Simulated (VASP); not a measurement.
# CdAu (P-6m2) in VASP: further runs

CdAu is run at these levels: PBEsol; tasks: single point.

Everything below comes from runs of VASP 6.6.1. Logs are shortened: lines on timing, memory, paths and dates and some standing lists are left out, and cuts for length are marked.

## (1) The cell of the first run

It takes space group P-6m2 (No. 187, hexagonal). Conventional cell: a = 2.978 Å, b = 2.978 Å, c = 4.970 Å, α = 90.00°, β = 90.00°, γ = 120.00°. Within 3.9 Å of Cd (site symmetry -6m2) lie 6 Cd at 2.98 Å and 6 Au at 3.02 Å. Au (site symmetry -6m2) has 6 Au at 2.98 Å and 6 Cd at 3.02 Å within 3.9 Å.

## (2) Single point, PBEsol

File INCAR:

```
ALGO = Fast
EDIFF = 1E-6
ENCUT = 520
GGA = PS
ISIF = 2
ISMEAR = 0
LASPH = True
LCHARG = True
LELF = True
LREAL = False
LVHAR = True
LWAVE = False
NBANDS = 18
NELM = 60
PREC = Accurate
SIGMA = 0.15
```

File KPOINTS:

```
k-points
0
Gamma
  18 18 10
```

File POSCAR:

```
CdAu
1.0
    2.9783000000      0.0000000000      0.0000000000
   -1.4891500000      2.5792834601      0.0000000000
    0.0000000000      0.0000000000      4.9697000000
Cd Au
1 1
Direct
    0.0000000000      0.0000000000      0.0000000000
    0.3333333333      0.6666666667      0.5000000000
```

Potentials or basis: VASP PAW PBE potentials, release 64 (Cd, Au).

Command:

```
> cat potpaw_PBE.64/Cd/POTCAR potpaw_PBE.64/Au/POTCAR > POTCAR
> mpirun -np 1 vasp_std > vasp.out
```

OUTCAR:

```text
EDIFF = 1E-6
   ENCUT = 520
   GGA = PS
   ISIF = 2
   ISMEAR = 0
   LASPH = True
   LREAL = False
   NELM = 60
   PREC = Accurate

 ion  position               nearest neighbor table
   1  0.000  0.000  0.000-   2 3.02   2 3.02   2 3.02   2 3.02   2 3.02   2 3.02
   2  0.333  0.667  0.500-   1 3.02   1 3.02   1 3.02   1 3.02   1 3.02   1 3.02

  LATTYP: Found a hexagonal cell.
 ALAT       =     2.9783000000
 C/A-ratio  =     1.6686364705

  Lattice vectors:

 A1 = (   2.9783000000,   0.0000000000,   0.0000000000)
 A2 = (  -1.4891500000,   2.5792834601,   0.0000000000)
 A3 = (   0.0000000000,   0.0000000000,   4.9697000000)

Analysis of symmetry for initial positions (statically):
=====================================================================
 Subroutine PRICEL returns:
 Original cell was already a primitive cell.

 Routine SETGRP: Setting up the symmetry group for a
 hexagonal supercell.

 Subroutine GETGRP returns: Found 12 space group operations
 (whereof 12 operations were pure point group operations)
 out of a pool of 24 trial point group operations.

The static configuration has the point symmetry D_3h.

Analysis of symmetry for dynamics (positions and initial velocities):
=====================================================================
 Subroutine PRICEL returns:
 Original cell was already a primitive cell.

 Routine SETGRP: Setting up the symmetry group for a
 hexagonal supercell.

 Subroutine GETGRP returns: Found 12 space group operations
 (whereof 12 operations were pure point group operations)
 out of a pool of 24 trial point group operations.

The dynamic configuration has the point symmetry D_3h.

 Subroutine INISYM returns: Found 12 space group operations
 (whereof 12 operations are pure point group operations),
 and found     1 'primitive' translations

----------------------------------------------------------------------------------------

                                     Primitive cell

  volume of cell :      38.1766

  direct lattice vectors                    reciprocal lattice vectors
     2.978300000  0.000000000  0.000000000     0.335762012  0.193852288  0.000000000
    -1.489150000  2.579283460  0.000000000     0.000000000  0.387704576  0.000000000
     0.000000000  0.000000000  4.969700000     0.000000000  0.000000000  0.201219390

  length of vectors
     2.978300000  2.978300000  4.969700000     0.387704576  0.387704576  0.201219390

  position of ions in fractional coordinates (direct lattice)
     0.000000000  0.000000000  0.000000000
     0.333333333  0.666666667  0.500000000

  ion indices of the primitive-cell ions
   primitive index   ion index
                 1           1
                 2           2

----------------------------------------------------------------------------------------

 KPOINTS: k-points

Automatic generation of k-mesh.
 Grid dimensions read from file:
 generate k-points for:   18   18   10

 Generating k-lattice:

  Cartesian coordinates                     Fractional coordinates (reciprocal lattice)
     0.018653445  0.010769572  0.000000000     0.055555556  0.000000000  0.000000000
     0.000000000  0.021539143  0.000000000     0.000000000  0.055555556  0.000000000
     0.000000000  0.000000000  0.020121939     0.000000000  0.000000000  0.100000000

  Length of vectors
     0.021539143  0.021539143  0.020121939

  Shift w.r.t. Gamma in fractional coordinates (k-lattice)
     0.000000000  0.000000000  0.000000000

 Subroutine IBZKPT returns following result:
 ===========================================

 Found    222 irreducible k-points:

 Following reciprocal coordinates:
            Coordinates               Weight
  0.000000  0.000000  0.000000      1.000000
  0.055556 -0.000000  0.000000      6.000000
  0.111111 -0.000000  0.000000      6.000000
  0.166667 -0.000000  0.000000      6.000000
  0.222222 -0.000000  0.000000      6.000000
  0.277778  0.000000  0.000000      6.000000
[... 16 lines left out ...]
  0.333333  0.111111  0.000000     12.000000
  0.388889  0.111111  0.000000     12.000000
 [... further k-points ...]
   k-points           NKPTS =    222   k-points in BZ     NKDIM =    222   number of bands    NBANDS=     18
   number of dos      NEDOS =    301   number of ions     NIONS =      2
   total plane-waves  NPLWV =  23040
   dimension x,y,z NGX =    24 NGY =   24 NGZ =   40
   dimension x,y,z NGXF=    48 NGYF=   48 NGZF=   80
   ions per type =               1   1
   NGX,Y,Z   is equivalent  to a cutoff of  13.40, 13.40, 13.38 a.u.
   NGXF,Y,Z  is equivalent  to a cutoff of  26.79, 26.79, 26.76 a.u.
 SYSTEM =  unknown system
   PREC   = accura    normal or accurate (medium, high low for compatibility)
   ISTART =      0    job   : 0-new  1-cont  2-samecut
   ICHARG =      2    charge: 1-file 2-atom 10-const
   ISPIN  =      1    spin polarized calculation?
   LNONCOLLINEAR =      F non collinear calculations
   LSORBIT =      F    spin-orbit coupling
   LASPH  =      T    aspherical Exc in radial PAW
   ENCUT  =  520.0 eV  38.22 Ry    6.18 a.u.   5.54  5.54  9.24*2*pi/ulx,y,z
   NELM   =     60;   NELMIN=  2; NELMDL= -5     # of ELM steps
   EDIFF  = 0.1E-05   stopping-criterion for ELM
   LREAL  =      F    real-space projection
   EDIFFG = 0.1E-04   stopping-criterion for IOM
   NSW    =      0    number of steps for IOM
   IBRION =     -1    ionic relax: 0-MD 1-quasi-New 2-CG
   NFREE  =      0    steps in history (QN), initial steepest desc. (CG)
   ISIF   =      2    stress and relaxation
   ISYM   =      2    0-nonsym 1-usesym 2-fastsym
   POTIM  = 0.5000    time-step for ionic-motion
   TEBEG  =    0.0;   TEEND  =   0.0 temperature during run
   PSTRESS=    0.0 pullay stress
   NELECT =      23.0000    total number of electrons
   NUPDOWN=      -1.0000    fix difference up-down
   EMIN   =  10.00;   EMAX   =-10.00  energy-range for DOS
   EFERMI =   0.00;   METHOD = LEGACY
   ISMEAR =     0;   SIGMA  =   0.15  broadening in eV -4-tet -1-fermi 0-gaus
   EFERMI_NEDOS =   21; number of points for ismear=-14 and -15
   IALGO  =     68    algorithm
   IMIX   =      4    mixing-type and parameters
     AMIX     =   0.40;   BMIX     =  1.00
     AMIX_MAG =   1.60;   BMIX_MAG =  1.00
  volume/ion in A,a.u.               =      19.09       128.81
  Fermi-wavevector in a.u.,A,eV,Ry     =   1.382669  2.612865 26.011257  1.911773
  Thomas-Fermi vector in A             =   2.507339
   LORBIT       =      0    0 simple, 1 ext, 2 COOP (PROOUT), +10 PAW based schemes
   GGA     = PS    functional components
   LHFCALC =     F    Hartree Fock is set to
   AEXX    =    0.0000 exact exchange contribution
   IVDW    =     0    specifies the selected vdW correction
   LEPSILON=     F    determine dielectric tensor
   LRPA    =     F    only Hartree local field effects (RPA)
 non-spin polarized calculation
 RMM-DIIS sequential band-by-band and
 Gauss-broadening in eV      SIGMA  =   0.15
  energy-cutoff  :      520.00
  volume of cell :       38.18
 maximum number of plane-waves:      1059
 NGX is ok and might be reduce to    24
   NGX = 11   NGY = 11   NGZ = 19

 number of electron      23.0000002 magnetization

 Free energy of the ion-electron system (eV)
  ---------------------------------------------------
  ext. energy  EPLUGINS =         0.00000000
  ---------------------------------------------------
  free energy    TOTEN  =        -5.29111696 eV

  energy without entropy =       -5.28319251  energy(sigma->0) =       -5.28715473

 E-fermi :   5.6525     XC(G=0): -12.0570

 val. band max:        5.6514767106   @ k =   0.3333   0.1667   0.4000
 cond. band min:       5.6690556456   @ k =   0.3333   0.2778   0.1000
 fundamental gap:      0.0175789351
 Fermi energy:         5.6524699419

 k-point     1 :       0.0000    0.0000    0.0000
  band No.  band energies     occupation
      1      -3.9852      2.00000
      2      -3.6913      2.00000
      3      -3.4412      2.00000
      4      -3.4412      2.00000
      5      -2.7717      2.00000
      6      -2.7717      2.00000
[... 10 lines left out ...]
     17      21.0587      0.00000
     18      21.7212      0.00000

 k-point     2 :       0.0556   -0.0000    0.0000
  band No.  band energies     occupation
      1      -3.9453      2.00000
      2      -3.6224      2.00000
      3      -3.4524      2.00000
      4      -3.4125      2.00000
      5      -2.8033      2.00000
      6      -2.7783      2.00000
[... 10 lines left out ...]
     17      20.9994      0.00000
     18      22.0660      0.00000

 k-point     3 :       0.1111   -0.0000    0.0000
  band No.  band energies     occupation
      1      -3.8552      2.00000
      2      -3.5258      2.00000
      3      -3.3514      2.00000
      4      -3.3289      2.00000
      5      -2.8926      2.00000
      6      -2.7974      2.00000
[... 10 lines left out ...]
     17      21.3080      0.00000
     18      22.4576      0.00000

 k-point     4 :       0.1667   -0.0000    0.0000
  band No.  band energies     occupation
      1      -3.7892      2.00000
      2      -3.5302      2.00000
      3      -3.1983      2.00000
      4      -3.0243      2.00000
      5      -2.9497      2.00000
      6      -2.8265      2.00000
[... 10 lines left out ...]
     17      21.1967      0.00000
     18      21.7447      0.00000

 k-point     5 :       0.2222   -0.0000    0.0000
  band No.  band energies     occupation
      1      -3.8294      2.00000
      2      -3.4442      2.00000
      3      -3.1781      2.00000
      4      -3.0336      2.00000
      5      -2.8621      2.00000
      6      -2.3822      2.00000
[... 10 lines left out ...]
     17      19.9720      0.00000
     18      20.3300      0.00000

 k-point     6 :       0.2778    0.0000    0.0000
  band No.  band energies     occupation
      1      -3.9253      2.00000
      2      -3.3333      2.00000
      3      -3.3133      2.00000
      4      -2.8998      2.00000
      5      -2.8526      2.00000
      6      -1.6980      2.00000
[... 10 lines left out ...]
     17      18.2678      0.00000
     18      20.0226      0.00000

 k-point     7 :       0.3333    0.0000    0.0000
  band No.  band energies     occupation
      1      -4.0255      2.00000
      2      -3.4720      2.00000
      3      -3.1897      2.00000
      4      -2.9350      2.00000
      5      -2.6765      2.00000
      6      -0.9937      2.00000
[... 10 lines left out ...]
     17      16.9004      0.00000
     18      20.0277      0.00000

 k-point     8 :       0.3889   -0.0000    0.0000
  band No.  band energies     occupation
      1      -4.1087      2.00000
      2      -3.5805      2.00000
      3      -3.0932      2.00000
      4      -2.9636      2.00000
      5      -2.5284      2.00000
      6      -0.5061      2.00000
[... 10 lines left out ...]
     17      15.6507      0.00000
     18      20.0603      0.00000
[... 229 lines left out ...]
     17      21.5672      0.00000
     18      21.7235      0.00000

 k-point    20 :       0.1667    0.1111    0.0000
  band No.  band energies     occupation
      1      -3.7004      2.00000
      2      -3.5222      2.00000
      3      -3.2159      2.00000
      4      -3.0729      2.00000
      5      -2.8989      2.00000
      6      -2.0675      2.00000
[... 10 lines left out ...]
     17      20.3582      0.00000
     18      20.9230      0.00000

 k-point    21 :       0.2222    0.1111    0.0000
  band No.  band energies     occupation
      1      -3.8012      2.00000
      2      -3.3725      2.00000
      3      -3.3489      2.00000
      4      -2.9470      2.00000
      5      -2.9236      2.00000
      6      -1.3814      2.00000
[... 10 lines left out ...]
     17      18.3735      0.00000
     18      20.1401      0.00000

 k-point    22 :       0.2778    0.1111    0.0000
  band No.  band energies     occupation
      1      -3.8995      2.00000
      2      -3.4683      2.00000
      3      -3.2273      2.00000
      4      -2.9920      2.00000
      5      -2.7838      2.00000
      6      -0.6726      2.00000
[... 10 lines left out ...]
     17      17.0404      0.00000
     18      19.5515      0.00000

 k-point    23 :       0.3333    0.1111    0.0000
  band No.  band energies     occupation
      1      -3.9797      2.00000
      2      -3.5621      2.00000
      3      -3.1095      2.00000
      4      -3.0282      2.00000
      5      -2.6686      2.00000
      6      -0.1980      2.00000
[... 10 lines left out ...]
     17      15.7863      0.00000
     18      19.1370      0.00000

 k-point    24 :       0.3889    0.1111    0.0000
  band No.  band energies     occupation
      1      -4.0318      2.00000
      2      -3.6216      2.00000
      3      -3.0517      2.00000
      4      -3.0340      2.00000
      5      -2.5916      2.00000
      6      -0.0900      2.00000
[... 10 lines left out ...]
     17      14.7471      0.00000
     18      18.8889      0.00000

 [... further k-points ...]

------------------------ aborting loop because EDIFF is reached ----------------------------------------

  FORCE on cell =-STRESS in cart. coord.  units (eV):
  Direction    XX          YY          ZZ          XY          YZ          ZX
  --------------------------------------------------------------------------------------
  -------------------------------------------------------------------------------------
  Total       -0.7818976     -0.7818976     -1.8615410      0.0000000      0.0000000      0.0000000
  in kB      -32.8142718    -32.8142718    -78.1241867      0.0000000      0.0000000      0.0000000
  external PRESSURE =     -47.9175768 kB  Pullay stress =       0.0000000 kB

 VOLUME and BASIS-vectors are now :
 -----------------------------------------------------------------------------
  energy-cutoff  :      520.00
  volume of cell :       38.18
      direct lattice vectors                 reciprocal lattice vectors
     2.978300000  0.000000000  0.000000000     0.335762012  0.193852288  0.000000000
    -1.489150000  2.579283460  0.000000000     0.000000000  0.387704576  0.000000000
     0.000000000  0.000000000  4.969700000     0.000000000  0.000000000  0.201219390

 POSITION                                       TOTAL-FORCE (eV/Angst)
 -----------------------------------------------------------------------------------
      0.00000      0.00000      0.00000         0.000000      0.000000      0.000000
     -0.00000      1.71952      2.48485        -0.000000      0.000000      0.000000
 -----------------------------------------------------------------------------------
    total drift:                                0.000000     -0.000000     -0.000000

  FREE ENERGIE OF THE ION-ELECTRON SYSTEM (eV)
  ---------------------------------------------------
  free  energy   TOTEN  =        -5.2911169623 eV

  energy  without entropy=       -5.2831925061  energy(sigma->0) =       -5.28715473
```

It took 85 s on 1 thread of AMD EPYC 9R45 (Zen 5), shared host; peak memory 0.26 GiB.

What came out:

```
Free energy            : -5.2911 eV
Pressure               : -4.8 GPa
Band gap on the k mesh : zero (an odd number of electrons rules out a gap without spin polarisation)
```

Levels at points of the mesh, in eV from the Fermi level:
| k point | band 10 | band 11 | band 12 | band 13 | band 14 | band 15 |
| --- | --- | --- | --- | --- | --- | --- |
| (0.00, 0.00, 0.00) | -3.12 | -3.12 | -1.91 | 0.46 | 14.10 | 15.24 |
| (0.50, 0.00, 0.00) | -2.16 | -1.80 | -0.04 | 4.22 | 4.89 | 5.56 |
| (0.00, 0.00, 0.50) | -4.26 | -3.14 | -3.14 | 7.71 | 8.54 | 14.27 |
| (0.50, 0.00, 0.50) | -2.16 | -1.38 | -0.27 | 1.66 | 2.03 | 10.78 |

Caveat: the cell stands under tension; the PAW data sets were made with another functional, which shifts forces and pressure a little; spin-orbit coupling is left out, which moves the levels of the heavy elements.

[end of part 1 of 2]
